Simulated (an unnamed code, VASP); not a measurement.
**Cross-check of Si (Fd-3m) between VASP and the unnamed code**

Aim: how closely do two programs agree when they are given the same cell, functional and k mesh? The cell is taken from a series of runs on this material, whose earlier steps may have relaxed, scaled, displaced or heated it; both programs get it as it stands.

Calculated with the unnamed code; plane waves, with VASP 6.6.1 beside it; r2SCAN.

### 1. Starting point

The structure is cubic, space group Fd-3m (No. 227). Conventional cell: a = 5.444 Å, b = 5.444 Å, c = 5.444 Å, α = 90.00°, β = 90.00°, γ = 90.00°. Nearest to Si lie 4 Si at 2.36 Å. That group holds within 0.01 Å; judged at 0.001 Å it is R-3m (No. 166).

### 2. The unnamed code: single point, r2SCAN

The unnamed code runs on its default PAW (the set named soft_2) files.

A single point takes one fixed geometry, so differences don't come from the geometry; what else differs is listed under the comparison.

input.yaml

```yaml
crystal:
  lattice:
    - [5.444239675, 0.0, 0.0]
    - [0.0, 5.444239675, 0.0]
    - [0.0, 0.0, 5.444239675]
  atoms:
    - { symbol: Si, position: [0.4998815978757, 0.4998815978757, 0.4998815978757] }
    - { symbol: Si, position: [0.2501184021243, 0.2501184021243, 0.7501184021243] }
    - { symbol: Si, position: [0.2501184021243, 0.7501184021243, 0.2501184021243] }
    - { symbol: Si, position: [0.7501184021243, 0.2501184021243, 0.2501184021243] }
    - { symbol: Si, position: [0.7501184021243, 0.7501184021243, 0.7501184021243] }
    - { symbol: Si, position: [0.4998815978757, 0.9998815978757, 0.9998815978757] }
    - { symbol: Si, position: [0.9998815978757, 0.4998815978757, 0.9998815978757] }
    - { symbol: Si, position: [0.9998815978757, 0.9998815978757, 0.4998815978757] }
basis:
  ecutwfc: 500.0
  ecutrho_ratio: 4
  xc_grid: 2
  fft_grid_basis: typed
  precision: f64
kpoints:
  mp_grid: { grid: [4, 4, 4], shift: [0.5, 0.5, 0.5] }
  band_path: { path: [VBM, CBM], npoints: 1 }
hamiltonian:
  xc: r2scan
  pseudopotentials: { kind: paw }
scf:
  max_iter: 120
  self_checks: high
  occupations: { method: fixed }
checkpoint:
  write: "../host.point.run"
  compress: false
  write_wavefunctions: true
  write_every: 100000
```

Launch:

```bash
$ dft run input.yaml --threads 4 --pin off --max-ram 7536MiB --backend cpu --events-out ev --progress --plain --runs-dir out
```

Numbers of over 12 decimals in the logs are rounded to 6 here.

Log:

```text
Engine: dft, aarch64-unknown-linux-gnu
Pseudopotentials: kind: paw
Pseudopotential: Si, paw, valence charge 4, recommended cutoff 500 eV (meta_gga), Si.paw
Functional definition: r2SCAN
  parameter k0 = 0.174
  parameter k1 = 0.065
  parameter a1 = 4.9479
  exchange = r2scan_x(k0 = k0, k1 = k1, a1 = a1)
  correlation = r2scan_c
Crystal: 8 atoms, lattice volume = 161.366 Å³
Basis set: ecut = 500 eV, 4067 PW (Γ), exchange–correlation on 80×80×80 points (8 copies of the dense FFT grid, shifted against one another)
Bands: 24, of which v1, the nominal top of the filled ones, is band 16 counted from 1 (15 counted from 0)
Symmetry: 48 space group operations
Space group: R-3m (ITA 166), of the structure as read, at distance tolerance 5.4e-5 Å
k-points: 10 of 64
Non-local potential: Si, projectors of the file, l = 0: 2, l = 1: 2, l = 2: 2
PAW form: soft (Blöchl's): semilocal exchange-correlation on the pseudo side does not see the compensation charge
PAW frozen core: Si, regenerated for the run's functional (the file was generated under x = pbe(κ = 0.804, μ = 0.219515), c = pbe(β = 0.066725))
PAW one-centre angular grid: Si, 302 points (default); XC on 160 Gauss nodes
Initial density: superposition of atomic densities (neutral atoms: chi_scale 0, normalization atom), corrected by the library's trained network
Initial wavefunctions: pseudopotential atomic-orbital guess
Functional: x = r2scan, c = r2scan; τ floored in thin density (d = 2e-4 eV/Å³)
SCF iter   1: F=—  HF=-5112.464869 eV  |F-HF|=—  |Δ(HF+E_count)|=         —  Δρ=3.16e-3  dr2=1.23e-2  dr2_τ=4.87e-2  ethr=1.77e-3  ⟨swp⟩=5.1  Hψ=1144  notcnv=0  defer=48
preconditioner: auto → Resta (q_TF=auto, 2.083 Å⁻¹)  ε∞=4.9  [insulator: Δε(μ)=1.369 eV  Ē_g=8.391 eV  n_scr=26 (ndim 8)  ℏωp=16.5 eV  f_vac=0.000  ε∞_Penn≈4.9]
SCF iter   2: F=—  HF=-5112.525622 eV  |F-HF|=—  |Δ(HF+E_count)|=   6.08e-2  Δρ=2.13e-3  dr2=5.60e-3  dr2_τ=2.23e-5  ethr=3.85e-5  ⟨swp⟩=2.2  Hψ=512  notcnv=0  defer=56
SCF iter   3: F=—  HF=-5112.524526 eV  |F-HF|=—  |Δ(HF+E_count)|=   1.10e-3  Δρ=3.94e-4  dr2=1.88e-4  dr2_τ=7.07e-6  ethr=1.75e-5  ⟨swp⟩=3.0  Hψ=391  notcnv=0  defer=56
SCF iter   4: F=—  HF=-5112.524616 eV  |F-HF|=—  |Δ(HF+E_count)|=   8.97e-5  Δρ=5.86e-5  dr2=2.20e-6  dr2_τ=6.09e-8  ethr=5.87e-7  ⟨swp⟩=2.6  Hψ=408  notcnv=0  defer=56
SCF iter   5: F=—  HF=-5112.524620 eV  |F-HF|=—  |Δ(HF+E_count)|=   4.17e-6  Δρ=1.18e-5  dr2=1.27e-7  dr2_τ=2.87e-9  ethr=6.87e-9  ⟨swp⟩=2.0  Hψ=363  notcnv=0  defer=39
SCF iter   6: F=-5112.524620 eV  HF=-5112.524620 eV  |F-HF|=3.92e-9  |Δ(HF+E_count)|=   1.55e-7  Δρ=1.70e-6  dr2=3.73e-9  dr2_τ=9.49e-11  ethr=3.13e-10  ⟨swp⟩=9.3  Hψ=1090  notcnv=0
SCF 1 converged in 6 iterations: F = -5112.524620 eV  dr2 = 3.73e-9
  greatest PAW one-centre occupation: 0.643 electrons in one spin orbital (limit 2), on the Si atom at site 7 (counted from 0), in its partial waves of l = 0
NSCF: frozen V_eff on 32 k-points
NSCF: frozen V_eff on 32 k-points
[...]
SCF converged after 6 iterations
Free energy (F): -5112.524620 eV
Harris-Foulkes:  -5112.524620 eV  (|F-HF|=3.92e-9)
Internal energy: -5112.524620 eV  (E = F + TS)
E sigma→0 (E₀):  -5112.524620 eV
Fermi energy:    5.782019 eV
--- Per-component energies (eV) ---
  E_band       = 25.687998
  E_kinetic    = 323.250397
  E_local      = -215.149542  (includes V_loc(G=0)·N_el)
  E_nonlocal   = 199.970386
  E_hartree    = 59.966906
  E_xc         = -412.036930
  E_vxc        = -397.933712  (∫ρ·V_xc dr)
  E_paw        = -4156.060804  (= ΣΔE_a)
  E_vpaw       = -19.951483  (= ΣTr[D̂ρ^β])
  E_aug_tail   = 0.000034  (compensation charges beyond the density's cutoff)
  E_vtau       = 15.567573  (kinetic-family band-sum trace: ∫τ·v_τ [+ j·A + Jᵃ·Aᵃ] dr)
  E_ewald      = -911.853602
  E_core_change = -0.611464  (= ΣΔE_core)
  E_smearing   = -0.000000  (= −TS)
  E_closure    = -0.000000  (closes the sum)
  Σ components = -5112.524620   (vs F -5112.524620, Δ=0.00e0)
--- Band table (eV; the first three rows and the last of 10) ---
  k-point 0: bands = [... 12 lower, 3.2553, 4.4478, 5.7675, 5.7675, 7.1803, 7.1803, 7.1803, 8.2891, ... 4 higher]
  k-point 1: bands = [... 12 lower, 3.3070, 3.7540, 4.6892, 4.7902, 7.6332, 8.4368, 8.7158, 8.7158, ... 4 higher]
  k-point 2: bands = [... 12 lower, 3.2968, 3.7546, 4.6881, 4.8050, 7.6345, 8.4369, 8.7230, 8.7230, ... 4 higher]
  k-point 9: bands = [... 12 lower, 4.4336, 4.4336, 4.9210, 4.9350, 8.0489, 8.5376, 8.5431, 8.5431, ... 4 higher]
```

Run time: 13 s. Hardware: 4 threads of Arm Neoverse V1, shared host; peak memory 0.49 GiB.

In the SCF lines HF is the Harris–Foulkes energy and dr2 the Hartree energy of the density residual, in eV; the loop may stop once dr2 is under the threshold and the program's other checks hold. Hψ counts applications of the Hamiltonian.

### 3. VASP: single point, r2SCAN

The same cell, functional and mesh now go to VASP, with its own data sets.

Lines of VASP's logs that name or quote its potential files are left out.

INCAR

```
SYSTEM = Si
PREC = Accurate
ENCUT = 440
EDIFF = 1E-06
NELM = 120
ISMEAR = 0
SIGMA = 0.01
LREAL = .FALSE.
ALGO = Normal
METAGGA = R2SCAN
LASPH = .TRUE.
NBANDS = 24
LORBIT = 11
LWAVE = .FALSE.
LCHARG = .FALSE.
ISIF = 2
ISYM = 2
GGA_COMPAT = .FALSE.
EFERMI = MIDGAP
LMIXTAU = .TRUE.
KPAR = 2
```

POSCAR

```
Si
1.0
    5.4442396750      0.0000000000      0.0000000000
    0.0000000000      5.4442396750      0.0000000000
    0.0000000000      0.0000000000      5.4442396750
Si
8
Direct
    0.4998815979      0.4998815979      0.4998815979
    0.2501184021      0.2501184021      0.7501184021
    0.2501184021      0.7501184021      0.2501184021
    0.7501184021      0.2501184021      0.2501184021
    0.7501184021      0.7501184021      0.7501184021
    0.4998815979      0.9998815979      0.9998815979
    0.9998815979      0.4998815979      0.9998815979
    0.9998815979      0.9998815979      0.4998815979
```

KPOINTS

```
Points of the shifted mesh
64
Reciprocal
 0.1250000000  0.1250000000  0.1250000000 1
 0.1250000000  0.1250000000  0.3750000000 1
 0.1250000000  0.1250000000  0.6250000000 1
 0.1250000000  0.1250000000  0.8750000000 1
 0.1250000000  0.3750000000  0.1250000000 1
 0.1250000000  0.3750000000  0.3750000000 1
 0.1250000000  0.3750000000  0.6250000000 1
 0.1250000000  0.3750000000  0.8750000000 1
 0.1250000000  0.6250000000  0.1250000000 1
 0.1250000000  0.6250000000  0.3750000000 1
 0.1250000000  0.6250000000  0.6250000000 1
 0.1250000000  0.6250000000  0.8750000000 1
 0.1250000000  0.8750000000  0.1250000000 1
 0.1250000000  0.8750000000  0.3750000000 1
 0.1250000000  0.8750000000  0.6250000000 1
 0.1250000000  0.8750000000  0.8750000000 1
 0.3750000000  0.1250000000  0.1250000000 1
 0.3750000000  0.1250000000  0.3750000000 1
 0.3750000000  0.1250000000  0.6250000000 1
 0.3750000000  0.1250000000  0.8750000000 1
 0.3750000000  0.3750000000  0.1250000000 1
 0.3750000000  0.3750000000  0.3750000000 1
 0.3750000000  0.3750000000  0.6250000000 1
 0.3750000000  0.3750000000  0.8750000000 1
 0.3750000000  0.6250000000  0.1250000000 1
 0.3750000000  0.6250000000  0.3750000000 1
 0.3750000000  0.6250000000  0.6250000000 1
 0.3750000000  0.6250000000  0.8750000000 1
 0.3750000000  0.8750000000  0.1250000000 1
 0.3750000000  0.8750000000  0.3750000000 1
 0.3750000000  0.8750000000  0.6250000000 1
 0.3750000000  0.8750000000  0.8750000000 1
 0.6250000000  0.1250000000  0.1250000000 1
 0.6250000000  0.1250000000  0.3750000000 1
 0.6250000000  0.1250000000  0.6250000000 1
 0.6250000000  0.1250000000  0.8750000000 1
 0.6250000000  0.3750000000  0.1250000000 1
 0.6250000000  0.3750000000  0.3750000000 1
 0.6250000000  0.3750000000  0.6250000000 1
 0.6250000000  0.3750000000  0.8750000000 1
 0.6250000000  0.6250000000  0.1250000000 1
 0.6250000000  0.6250000000  0.3750000000 1
 0.6250000000  0.6250000000  0.6250000000 1
 0.6250000000  0.6250000000  0.8750000000 1
 0.6250000000  0.8750000000  0.1250000000 1
 0.6250000000  0.8750000000  0.3750000000 1
 0.6250000000  0.8750000000  0.6250000000 1
 0.6250000000  0.8750000000  0.8750000000 1
 0.8750000000  0.1250000000  0.1250000000 1
 0.8750000000  0.1250000000  0.3750000000 1
 0.8750000000  0.1250000000  0.6250000000 1
 0.8750000000  0.1250000000  0.8750000000 1
 0.8750000000  0.3750000000  0.1250000000 1
 0.8750000000  0.3750000000  0.3750000000 1
 0.8750000000  0.3750000000  0.6250000000 1
 0.8750000000  0.3750000000  0.8750000000 1
 0.8750000000  0.6250000000  0.1250000000 1
 0.8750000000  0.6250000000  0.3750000000 1
 0.8750000000  0.6250000000  0.6250000000 1
 0.8750000000  0.6250000000  0.8750000000 1
 0.8750000000  0.8750000000  0.1250000000 1
 0.8750000000  0.8750000000  0.3750000000 1
 0.8750000000  0.8750000000  0.6250000000 1
 0.8750000000  0.8750000000  0.8750000000 1
```

Potentials, in the order of the species: Si (PBE family, release 64).

Launch:

```bash
$ mpirun -np 2 vasp_std
```

Log:

```text
[banner, memory and clock lines left out]
running    2 mpi-ranks, on    1 nodes
 distrk:  each k-point on    1 cores,    2 groups
 distr:  one band on    1 cores,    1 groups

 POSCAR found type information on POSCAR Si
 POSCAR found :  1 types and       8 ions
|                                                                             |
|               ----> ADVICE to this user running VASP <----                  |
|                                                                             |
|     You enforced a specific xc type in the INCAR file but a different       |
|     [... a line on the potential file left out ...]
|     I HOPE YOU KNOW WHAT YOU ARE DOING!                                     |
|                                                                             |

 LDA part: xc-table for (None), standard interpolation
 POSCAR, INCAR and KPOINTS ok, starting setup
 FFT: planning ... GRIDC
 FFT: planning ... GRID_SOFT
 FFT: planning ... GRID
 WAVECAR not read
 entering main loop
       N       E                     dE             d eps       ncg     rms          rms(c)
DAV:   1     0.359522372016E+02    0.35952E+02   -0.11415E+04  3072   0.996E+02
DAV:   2    -0.700085548782E+02   -0.10596E+03   -0.98632E+02  4056   0.154E+02
DAV:   3    -0.747840091786E+02   -0.47755E+01   -0.47121E+01  3992   0.310E+01
DAV:   4    -0.748617626309E+02   -0.77753E-01   -0.77620E-01  3760   0.510E+00
DAV:   5    -0.748636125651E+02   -0.18499E-02   -0.18494E-02  3960   0.693E-01    0.120E+01
DAV:   6    -0.703217473334E+02    0.45419E+01   -0.48440E-01  3704   0.389E+00    0.817E+00
DAV:   7    -0.694471647022E+02    0.87458E+00   -0.48829E-01  3104   0.467E+00    0.434E-01
DAV:   8    -0.701989512814E+02   -0.75179E+00   -0.42932E-01  3272   0.382E+00    0.532E-01
DAV:   9    -0.696331380077E+02    0.56581E+00   -0.11556E-01  3320   0.203E+00    0.403E-01
DAV:  10    -0.701821356695E+02   -0.54900E+00   -0.12088E-01  3168   0.192E+00    0.172E-01
DAV:  11    -0.701952728469E+02   -0.13137E-01   -0.13623E-02  3616   0.901E-01    0.286E-02
DAV:  12    -0.701948597492E+02    0.41310E-03   -0.11696E-03  3816   0.260E-01    0.406E-02
DAV:  13    -0.701951631316E+02   -0.30338E-03   -0.10793E-03  3608   0.266E-01    0.235E-02
DAV:  14    -0.701954161481E+02   -0.25302E-03   -0.28804E-04  3560   0.120E-01    0.738E-03
DAV:  15    -0.701955205939E+02   -0.10445E-03   -0.26994E-05  3744   0.473E-02    0.725E-03
DAV:  16    -0.701955059521E+02    0.14642E-04   -0.93248E-07  2848   0.696E-03    0.703E-03
DAV:  17    -0.701955252877E+02   -0.19336E-04   -0.68053E-06  3680   0.177E-02    0.251E-03
DAV:  18    -0.701955233612E+02    0.19266E-05   -0.15981E-06  2392   0.843E-03    0.972E-04
DAV:  19    -0.701955237337E+02   -0.37253E-06   -0.22828E-07  2368   0.277E-03
   1 F= -.70195524E+02 E0= -.70195524E+02  d E =0.000000E+00
```

Hardware: 2 MPI ranks of AMD EPYC 7R13 (Zen 3), shared host.

From OUTCAR (step 3):

```text
ion  position               nearest neighbor table
   1  0.500  0.500  0.500-   2 2.36   3 2.36   4 2.36   5 2.36
   2  0.250  0.250  0.750-   1 2.36   6 2.36   7 2.36   8 2.36
   3  0.250  0.750  0.250-   1 2.36   6 2.36   8 2.36   7 2.36
   4  0.750  0.250  0.250-   1 2.36   7 2.36   8 2.36   6 2.36
   5  0.750  0.750  0.750-   6 2.36   7 2.36   8 2.36   1 2.36
   6  0.500  1.000  1.000-   2 2.36   3 2.36   5 2.36   4 2.36
   7  1.000  0.500  1.000-   2 2.36   4 2.36   5 2.36   3 2.36
   8  1.000  1.000  0.500-   3 2.36   4 2.36   5 2.36   2 2.36

  LATTYP: Found a simple cubic cell.
 ALAT       =     5.4442396750

 Subroutine GETGRP returns: Found 12 space group operations
 (whereof  6 operations were pure point group operations)

The static configuration has the point symmetry C_3v.
 The point group associated with its full space group is D_3d.

   k-points           NKPTS =     64   k-points in BZ     NKDIM =     64   number of bands    NBANDS=     24

   dimension x,y,z NGX =    40 NGY =   40 NGZ =   40
   dimension x,y,z NGXF=    80 NGYF=   80 NGZF=   80

   ENCUT  =  440.0 eV  32.34 Ry    5.69 a.u.   9.31  9.31  9.31*2*pi/ulx,y,z

   NELECT =      32.0000    total number of electrons

 k-points in reciprocal lattice and weights: Points of the shifted mesh
   0.12500000  0.12500000  0.12500000       0.016
   0.12500000  0.12500000  0.37500000       0.016
   0.12500000  0.12500000  0.62500000       0.016
   0.12500000  0.12500000  0.87500000       0.016
   0.12500000  0.37500000  0.12500000       0.016
   0.12500000  0.37500000  0.37500000       0.016
   0.12500000  0.37500000  0.62500000       0.016
   0.12500000  0.37500000  0.87500000       0.016
   0.12500000  0.62500000  0.12500000       0.016
[...]
0.87500000  0.87500000  0.62500000       0.016
   0.87500000  0.87500000  0.87500000       0.016

 average (electrostatic) potential at core
       1 -86.2585       2 -86.2585       3 -86.2585       4 -86.2585       5 -86.2585
       6 -86.2585       7 -86.2585       8 -86.2585

 E-fermi :   6.0753

 k-point     1 :       0.1250    0.1250    0.1250
  band No.  band energies     occupation
    ...
     12       2.8463      2.00000
     13       2.8463      2.00000
     14       4.0379      2.00000
     15       5.3546      2.00000
     16       5.3546      2.00000
     17       6.7813      0.00000
     18       6.7813      0.00000
     19       6.7813      0.00000
     20       7.8890      0.00000
     21       7.8890      0.00000
    ...

 k-point     2 :       0.1250    0.1250    0.3750
  band No.  band energies     occupation
    ...
     12       2.5817      2.00000
     13       2.8989      2.00000
     14       3.3446      2.00000
     15       4.2790      2.00000
     16       4.3800      2.00000
     17       7.2336      0.00000
     18       8.0366      0.00000
     19       8.3156      0.00000
     20       8.3156      0.00000
     21       8.8615      0.00000
    ...

 k-point     3 :       0.1250    0.1250    0.6250
  band No.  band energies     occupation
    ...
     12       2.5844      2.00000
     13       2.8887      2.00000
     14       3.3453      2.00000
     15       4.2778      2.00000
     16       4.3949      2.00000
     17       7.2348      0.00000
     18       8.0366      0.00000
     19       8.3228      0.00000
     20       8.3228      0.00000
     21       8.8626      0.00000
    ...

  Total       -0.2435952     -0.2435952     -0.2435952     -0.0481629     -0.0481629     -0.0481629
  in kB       -2.4186193     -2.4186193     -2.4186193     -0.4782022     -0.4782022     -0.4782022
  external PRESSURE =      -2.4186193 kB  Pullay stress =       0.0000000 kB

  energy-cutoff  :      440.00
  volume of cell :      161.37
      direct lattice vectors                 reciprocal lattice vectors
     5.444239675  0.000000000  0.000000000     0.183680378  0.000000000  0.000000000
     0.000000000  5.444239675  0.000000000     0.000000000  0.183680378  0.000000000
     0.000000000  0.000000000  5.444239675     0.000000000  0.000000000  0.183680378

 POSITION                                       TOTAL-FORCE (eV/Angst)
 -----------------------------------------------------------------------------------
      2.72148      2.72148      2.72148         0.017749      0.017749      0.017749
      1.36170      1.36170      4.08382        -0.017749     -0.017749     -0.017749
      1.36170      4.08382      1.36170        -0.017749     -0.017749     -0.017749
      4.08382      1.36170      1.36170        -0.017749     -0.017749     -0.017749
      4.08382      4.08382      4.08382        -0.017749     -0.017749     -0.017749
      2.72148      5.44360      5.44360         0.017749      0.017749      0.017749
      5.44360      2.72148      5.44360         0.017749      0.017749      0.017749
      5.44360      5.44360      2.72148         0.017749      0.017749      0.017749
 -----------------------------------------------------------------------------------
    total drift:                               -0.000000      0.000000     -0.000000

  FREE ENERGIE OF THE ION-ELECTRON SYSTEM (eV)
  ---------------------------------------------------
  free  energy   TOTEN  =       -70.1955237337 eV

  energy  without entropy=      -70.1955237337  energy(sigma->0) =      -70.19552373

 total charge
# of ion       s       p       d       tot
------------------------------------------
    1        0.745   0.960   0.000   1.705
    2        0.745   0.960   0.000   1.705
    3        0.745   0.960   0.000   1.705
    4        0.745   0.960   0.000   1.705
    5        0.745   0.960   0.000   1.705
    6        0.745   0.960   0.000   1.705
    7        0.745   0.960   0.000   1.705
    8        0.745   0.960   0.000   1.705
--------------------------------------------------
tot          5.958   7.681   0.000  13.639

[... 3 further parts left out ...]
```

The run ends at a pressure of -0.24 GPa, with forces up to 0.031 eV/Å.

### 4. Side by side

Known differences besides the potentials themselves: VASP keeps PBE cores, the unnamed code makes them for the functional; fixed occupations in the unnamed code, narrow Gaussian smearing in VASP; the cutoff is 500 eV in the unnamed code and 440 eV in VASP. Total energies have different zeros and are not compared.

The two programs side by side:

```
              quantity  unnamed  VASP  difference
gap on the k mesh (eV)   1.398  1.412      -0.014
```

A gap on the mesh is an upper bound, since the band edges may lie between its points.

### 5. Summary of results

```
difference in gap on the k mesh (single point, r2SCAN) : -0.014 eV
```

**Reading.** The difference in gap on the k mesh is -0.014 eV (single point, r2SCAN), within the 0.08 eV picked in this series as the mark of a large difference. 1 further pair of this series is not shown here. Such differences can come from data sets, numerical settings and the points named under the comparisons, not from the functional's error against experiment.

[Lines on the potential files, build, host, timing and source positions are cut from VASP's logs without a mark.]

[Logs are printed without paths, hosts, clocks, repeated set-up lines and the standing remarks that a program may print on its own settings, such as how far it seeks lower states.]

[Hosts, paths, dates, database ids (printed as entryN), source tags and the programs' standing remarks are cut or masked in the printed files.]

[VASP runs that did not converge can be left out without a line of their own.]
